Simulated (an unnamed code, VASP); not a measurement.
# SnS2 in two plane-wave programs, part 2 of 2

Aim: how closely do two programs agree when they are given the same cell, functional and k mesh? Of the first pair: The cell is taken from a series of runs on this material, whose earlier steps may have relaxed, scaled, displaced or heated it; both programs get it as it stands.

VASP 6.6.1 and the unnamed code.

So far: Starting point; the unnamed code: relaxation of cell and atoms, PBE with D3(BJ); VASP: relaxation of cell and atoms, PBE with D3(BJ); Comparison; the unnamed code: relaxation of cell and atoms, PBE with D4.

## (6) VASP: relaxation of cell and atoms, PBE with D4

Level of this step: PBE with D4; plane waves and PAW (Sn_d, S) (VASP).

The same cell, functional, mesh and smearing now go to VASP, with its own data sets.

Contents of INCAR:

```
SYSTEM = SnS2
PREC = Accurate
ENCUT = 500
EDIFF = 1E-07
NELM = 120
ISMEAR = 0
SIGMA = 0.02
LREAL = .FALSE.
ALGO = Normal
GGA = PE
IVDW = 13
NBANDS = 19
LORBIT = 11
LWAVE = .FALSE.
LCHARG = .FALSE.
ISIF = 3
IBRION = 2
NSW = 80
EDIFFG = -0.005
LASPH = .TRUE.
GGA_COMPAT = .FALSE.
NELMIN = 4
EFERMI = MIDGAP
KPAR = 2
```

Contents of POSCAR:

```
SnS2
1.0
    3.6456000000      0.0000000000      0.0000000000
   -1.8228000000      3.1571820000      0.0000000000
    0.0000000000      0.0000000000      5.8934000000
Sn S
1 2
Direct
    0.0000000000      0.0000000000      0.0000000000
    0.3333333333      0.6666666667      0.2346535107
    0.6666666667      0.3333333333      0.7653464893
```

Contents of KPOINTS:

```
Automatic mesh
0
Gamma
9 9 4
0 0 0
```

PAW data sets: Sn_d and S (PBE family, release 64).

Launch:

```
> mpirun -np 2 vasp_std
```

Numbers of over 12 decimals in the logs are rounded to 6 here.

What it wrote:

```text
[... set-up lines as in an earlier step ...]
 entering main loop
       N       E                     dE             d eps       ncg     rms          rms(c)
[... 14 cycles as in an earlier step ...]
   1 F= -.14094868E+02 E0= -.14094868E+02  d E =-.140949E+02
[... from here on, the cycles between the ionic steps are left out ...]
   2 F= -.14114192E+02 E0= -.14114192E+02  d E =-.193241E-01
   3 F= -.14201049E+02 E0= -.14201049E+02  d E =-.106181E+00
  16 F= -.14223906E+02 E0= -.14223906E+02  d E =-.408362E-02
  17 F= -.14226132E+02 E0= -.14226132E+02  d E =-.630971E-02
  18 F= -.14226131E+02 E0= -.14226131E+02  d E =-.630867E-02
  19 F= -.14226309E+02 E0= -.14226309E+02  d E =-.177876E-03
  20 F= -.14226462E+02 E0= -.14226462E+02  d E =-.330360E-03
  21 F= -.14226475E+02 E0= -.14226475E+02  d E =-.129336E-04
  22 F= -.14226485E+02 E0= -.14226485E+02  d E =-.227171E-04
  23 F= -.14226490E+02 E0= -.14226490E+02  d E =-.285667E-04
  24 F= -.14226491E+02 E0= -.14226491E+02  d E =-.292635E-04
  25 F= -.14226491E+02 E0= -.14226491E+02  d E =-.972965E-07
 trial-energy change:   -0.000000  1 .order   -0.000001   -0.000002   -0.000001
 step:   0.6808(harm=  0.6808)  dis= 0.00020  next Energy=   -14.226493 (dE=-0.152E-05)
 reached required accuracy - stopping structural energy minimisation
```

Hardware: 2 MPI ranks of Intel Xeon Platinum 8488C (Sapphire Rapids), shared host.

From OUTCAR (step 6):

```text
  Edisp (eV):   -1.07588

  Total      -0.00043    -0.00043    -0.00322    -0.00000     0.00000    -0.00000
  in kB      -0.01021    -0.01021    -0.07653    -0.00000     0.00000    -0.00000
  external pressure =       -0.03 kB  Pullay stress =        0.00 kB

 POSITION                                       TOTAL-FORCE (eV/Angst)
 -----------------------------------------------------------------------------------
      0.00000      0.00000      0.00000         0.000000     -0.000000      0.000000
     -0.00000      2.11671      1.47801        -0.000000     -0.000000      0.002656
      1.83313      1.05836      4.31982         0.000000      0.000000     -0.002656
 -----------------------------------------------------------------------------------
    total drift:                                0.000000     -0.000000     -0.000000

  FREE ENERGIE OF THE ION-ELECTRON SYSTEM (eV)
  ---------------------------------------------------
  free  energy   TOTEN  =       -14.2264911441 eV

  energy  without entropy=      -14.2264911441  energy(sigma->0) =      -14.22649114

[... 2 parts as in an earlier step ...]

[... 2 further parts left out ...]
[key lines of the parts left out:]
E-fermi :   5.5220
```

## (7) Comparison

The two programs side by side:

```tsv
quantity	unnamed code	VASP	difference
volume (Å³)	67.68	67.49	+0.29 %
edge a after relaxation, in the typed setting (Å)	3.669	3.666	+0.07 %
edge c after relaxation, in the typed setting (Å)	5.806	5.798	+0.15 %
```

## (8) VASP: relaxation of cell and atoms, BLYP with D3(BJ)

The relaxed volume is the usual yardstick between codes: in a stiff, nearly cubic crystal its relative difference is about their pressure difference at one cell divided by the bulk modulus.

INCAR, as its differences from that of step 6:

```diff
@@ -9,4 +9,12 @@
 ALGO = Normal
-GGA = PE
-IVDW = 13
+GGA = B5
+ALDAX = 1
+AGGAX = 1
+AGGAC = 1
+ALDAC = 0
+IVDW = 12
+VDW_S6 = 1
+VDW_S8 = 2.6996
+VDW_A1 = 0.4298
+VDW_A2 = 4.2359
 NBANDS = 19
```

Contents of POSCAR:

```
SnS2
1.0
    3.7139573292      0.0000000000      0.0000000000
   -1.8569786646      3.2163811727      0.0000000000
    0.0000000000      0.0000000000      5.5603503443
Sn S
1 2
Direct
    0.0000000000      0.0000000000      0.0000000000
    0.3333333333      0.6666666667      0.2658584091
    0.6666666667      0.3333333333      0.7341415909
```

KPOINTS is that of step 6.

Launch:

```
> mpirun -np 2 vasp_std
```

What it wrote:

```text
[banner, memory and clock lines left out]
running    2 mpi-ranks, on    1 nodes
[...]
|                                                                             |
|               ----> ADVICE to this user running VASP <----                  |
|                                                                             |
|     You enforced a specific xc type in the INCAR file but a different       |
|     [... a line on the potential file left out ...]
|     I HOPE YOU KNOW WHAT YOU ARE DOING!                                     |
|                                                                             |

 LDA part: xc-table for (Slater(with rela. corr.)+VWN5), standard interpolation
 POSCAR, INCAR and KPOINTS ok, starting setup
[...]
entering main loop
       N       E                     dE             d eps       ncg     rms          rms(c)
DAV:   1     0.213205280239E+03    0.21321E+03   -0.12278E+04  1657   0.159E+03
DAV:   2     0.120565361387E+02   -0.20115E+03   -0.19468E+03  1790   0.407E+02
[...]
DAV:  13    -0.112055494598E+02   -0.89780E-06   -0.14230E-06  1791   0.118E-02    0.336E-03
DAV:  14    -0.112055494224E+02    0.37443E-07   -0.90667E-08  1271   0.230E-03
   1 F= -.13433815E+02 E0= -.13433815E+02  d E =-.134338E+02
[...]
N       E                     dE             d eps       ncg     rms          rms(c)
DAV:   1    -0.112046053249E+02    0.94413E-03   -0.11673E-03  2068   0.421E-01    0.376E-02
DAV:   2    -0.112045743118E+02    0.31013E-04   -0.97496E-05  2070   0.132E-01    0.195E-02
DAV:   3    -0.112045642032E+02    0.10109E-04   -0.27010E-05  2185   0.738E-02    0.496E-03
DAV:   4    -0.112045644851E+02   -0.28189E-06   -0.23014E-06  2009   0.132E-02    0.336E-03
DAV:   5    -0.112045646343E+02   -0.14922E-06   -0.12187E-07  1111   0.373E-03    0.162E-03
DAV:   6    -0.112045648275E+02   -0.19321E-06   -0.83949E-08   910   0.294E-03    0.333E-04
DAV:   7    -0.112045648205E+02    0.69963E-08   -0.21858E-08   886   0.180E-03
   2 F= -.13433820E+02 E0= -.13433820E+02  d E =-.482130E-05
 trial-energy change:   -0.000005  1 .order   -0.000005   -0.000011    0.000001
 step:   0.9406(harm=  0.9569)  dis= 0.00011  next Energy=   -13.433820 (dE=-0.484E-05)
 reached required accuracy - stopping structural energy minimisation
```

From OUTCAR (step 8):

```text
 Edisp (eV)   -2.22827

 Edisp (eV)   -2.22926

  Total       0.01153     0.01153    -0.00070    -0.00000     0.00000    -0.00000
  in kB       0.27822     0.27822    -0.01679    -0.00000     0.00000    -0.00000
  external pressure =        0.18 kB  Pullay stress =        0.00 kB

 POSITION                                       TOTAL-FORCE (eV/Angst)
 -----------------------------------------------------------------------------------
      3.71398      0.00000      0.00000         0.000000      0.000000      0.000000
     -0.00000      2.14427      1.47754        -0.000000     -0.000000      0.004148
      1.85699      1.07213      4.08050         0.000000      0.000000     -0.004148
 -----------------------------------------------------------------------------------
    total drift:                                0.000000      0.000000     -0.000000

  FREE ENERGIE OF THE ION-ELECTRON SYSTEM (eV)
  ---------------------------------------------------
  free  energy   TOTEN  =       -13.4338201273 eV

  energy  without entropy=      -13.4338201273  energy(sigma->0) =      -13.43382013

[... 2 parts as in an earlier step ...]

[... 2 further parts left out ...]
[key lines of the parts left out:]
E-fermi :   6.2364
```

## (9) the unnamed code: relaxation of cell and atoms, BLYP with D3(BJ)

Its own start cell and the same functional (in two slightly different forms), mesh and smearing now go to the unnamed code, which takes its cutoff from its data sets.

The two relaxations start from unlike cells of this crystal, so only their ends are compared.

Contents of input.yaml:

```yaml
crystal:
  lattice:
    - [3.6456, 0.0, 0.0]
    - [-1.8228, 3.157182, 0.0]
    - [0.0, 0.0, 5.8934]
  atoms:
    - { symbol: Sn, position: [0.0, 0.0, 0.0] }
    - { symbol: S, position: [0.33333333, 0.66666667, 0.23465347] }
    - { symbol: S, position: [0.66666667, 0.33333333, 0.76534653] }
kpoints:
  mp_grid: { grid: [9, 9, 4] }
hamiltonian:
  xc: blyp
  dispersion: d3bj
scf:
  occupations: { method: gaussian, width: 0.02 }
output:
  forces: true
  stress: true
  eigenvalues: true
relax:
  adjacent_minimum: "off"
  f_tol: 0.005
  max_steps: 60
  cell: { stress_tol: 0.03 }
```

Launch:

```
> dft run input.yaml --threads 4 --pin off --max-ram 8192MiB --backend cpu --events-out ev --progress --plain --runs-dir out
```

What it wrote:

```text
[...]
Crystal: 3 atoms, lattice volume = 67.832 Å³
Basis set: ecut = 420 eV, 1315 PW (Γ), exchange–correlation on 50×50×80 points (8 copies of the dense FFT grid, shifted against one another)
Bands: 17, of which v1, the nominal top of the filled ones, is band 13 counted from 1 (12 counted from 0)
Symmetry: 12 space group operations
[...]
k-points: 43 of 324
[...]
--- Relaxed structure (6 steps of the walk, 6 accepted, 1 SCFs on fresh bases) ---
[...]
cell:  # Å, volume = 66.5208 Å³
    - [3.716406, 0, 0]
    - [-1.858203, 3.218502, 0]
    - [0, 0, 5.561352]
  atoms:
    - { symbol: Sn, position: [0, 0, -1.766101207428792e-18] }
    - { symbol: S, position: [0.333333, 0.666667, 0.265827] }
    - { symbol: S, position: [0.666667, 0.333333, 0.734173] }
[key lines of the parts left out:]
SCF converged after 5 iterations
Free energy (F): -7856.777641 eV
Fermi energy:    8.058833 eV
P = ⅓ Tr σ = -0.0125 GPa (-0.125 kbar)
```

The job ended after 5 s (4 threads of Arm Neoverse V2, shared host; peak memory 0.38 GiB).

## (10) Side by side

What differs besides the data sets and the points named for the pairs above, as far as they apply: the unnamed code makes its cores anew for this functional, VASP keeps those of its PBE data sets; VASP's log shows a relativistic correction to its local exchange, the unnamed code's none. Total energies have different zeros and are not compared.

Compared:

```tsv
quantity	unnamed code	VASP	difference
volume (Å³)	66.52	66.39	+0.19 %
edge a after relaxation, in the typed setting (Å)	3.716	3.714	+0.06 %
edge c after relaxation, in the typed setting (Å)	5.561	5.558	+0.06 %
```

## (11) Results

```
difference in volume (relaxation of cell and atoms, PBE with D3(BJ))  : 0.28 %
difference in volume (relaxation of cell and atoms, PBE with D4)      : 0.29 %
difference in volume (relaxation of cell and atoms, BLYP with D3(BJ)) : 0.19 %
```

What this shows: The difference in volume is 0.29 % (relaxation of cell and atoms, PBE with D4), within the 1.2 % picked in this series as the mark of a large difference, as far as the stopping tolerances let one tell. 1 further pair of this series is not shown here. Such differences can come from data sets, numerical settings and the points named under the comparisons, not from the functional's error against experiment.

[Lines on the potential files, build, host, timing and source positions are cut from VASP's logs without a mark.]

[Logs are printed without paths, hosts, clocks, repeated set-up lines and the standing remarks that a program may print on its own settings, such as how far it seeks lower states.]

[Hosts, paths, dates, database ids (printed as entryN), source tags and the programs' standing remarks are cut or masked in the printed files.]

[VASP runs that did not converge can be left out without a line of their own.]
